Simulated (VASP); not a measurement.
Wanted: the native input for a VASP 6.6.1 run.

```
Task                   : single point
Functional             : PBEsol
Potentials or basis    : VASP PAW PBE potentials, release 64 (Sn_d, Bi_d)
Cutoff                 : 520 eV
k mesh                 : 12 × 12 × 12
Occupations            : gaussian, width 0.15 eV
Spin                   : no spin polarisation
Dipole correction      : no
Further INCAR settings : ALGO = Fast; EDIFF = 1e-06; NBANDS = 36
```

The structure of Sn3Bi lies in POSCAR:

```
Sn3Bi
1.0
    0.0000000000      3.7972355071      3.7972355071
    3.7972355071      0.0000000000      3.7972355071
    3.7972355071      3.7972355071      0.0000000000
Sn Bi
3 1
Direct
    0.0000000000      0.0000000000      0.0000000000
    0.2500000000      0.2500000000      0.2500000000
    0.7500000000      0.7500000000      0.7500000000
    0.5000000000      0.5000000000      0.5000000000
```

The input as run:

INCAR

```
SYSTEM = Sn3Bi
PREC     = Accurate       ! precision mode
ENCUT    = 520            ! plane-wave cutoff, eV
EDIFF    = 1E-6           ! SCF threshold, eV
ISMEAR   = 0              ! smearing method
SIGMA    = 0.15           ! smearing width, eV
LREAL    = .False.        ! projectors in reciprocal space
LASPH    = .True.         ! aspherical terms in the spheres
NELM     = 100            ! most SCF steps
ALGO     = Fast           ! electronic algorithm
ISIF     = 2              ! what is computed and relaxed
LWAVE    = .False.        ! write WAVECAR
LCHARG   = .False.        ! write CHGCAR
GGA      = PS             ! functional
NBANDS   = 36             ! bands
```

KPOINTS

```
regular mesh
0
Gamma
  12 12 12
  0 0 0
```

Potentials or basis: VASP PAW PBE potentials, release 64 (Sn_d, Bi_d).

Command:

```sh
$ cat potpaw_PBE.64/Sn_d/POTCAR potpaw_PBE.64/Bi_d/POTCAR > POTCAR
$ mpirun -np 1 vasp_std > vasp.out
```

It gave:

```yaml
Pressure: -0.2 GPa
```

Caveat: the PAW data sets were made with another functional, which shifts forces and pressure a little.

It took 6.1 min on 1 thread of Oxide Virtual Turin-like Processor, on a shared host, peak memory 0.37 GiB.
